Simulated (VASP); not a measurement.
Input of a VASP 6.6.1 run:

INCAR

```
SYSTEM = ScPt3
ALGO = Normal
EDIFF = 1E-6
ENCUT = 520
GGA = PS
ISIF = 2
ISMEAR = 0
LASPH = .TRUE.
LCHARG = .FALSE.
LREAL = .FALSE.
LWAVE = .FALSE.
NBANDS = 28
NELM = 100
PREC = Accurate
SIGMA = 0.1
```

KPOINTS

```
k-points
0
G
  10 10 10
  0 0 0
```

The input POSCAR:

```
ScPt3
1.0
    4.1245360200      0.0000000000      0.0000000000
    0.0000000000      4.1245360200      0.0000000000
    0.0000000000      0.0000000000      4.1245360200
Sc Pt
1 3
Direct
    0.0000000000      0.0000000000      0.0000000000
    0.0000000000      0.5000000000      0.5000000000
    0.5000000000      0.0000000000      0.5000000000
    0.5000000000      0.5000000000      0.0000000000
```

Potentials or basis: VASP PAW PBE potentials, release 64 (Sc_sv, Pt).

Command:

```sh
$ cat potpaw_PBE.64/Sc_sv/POTCAR potpaw_PBE.64/Pt/POTCAR > POTCAR
$ mpirun -np 1 vasp_std > vasp.out
```

What does it give for the pressure?

-21.2 GPa.

Estimate the band gap on the k mesh.

none (metal or under the smearing width).

Caveat: so large a pressure means that the cell lies far from this level's equilibrium, or that cutoff or potentials fall short; the potentials were made for another functional, which shifts forces and pressure. Spin-orbit coupling is left out, which matters for the levels of Pt.

Timing: the PBEsol single point behind this (4 atoms in its input) took 43 s of wall time on one MPI rank of Intel Xeon 6975P-C (Granite Rapids). The host was shared with other jobs.
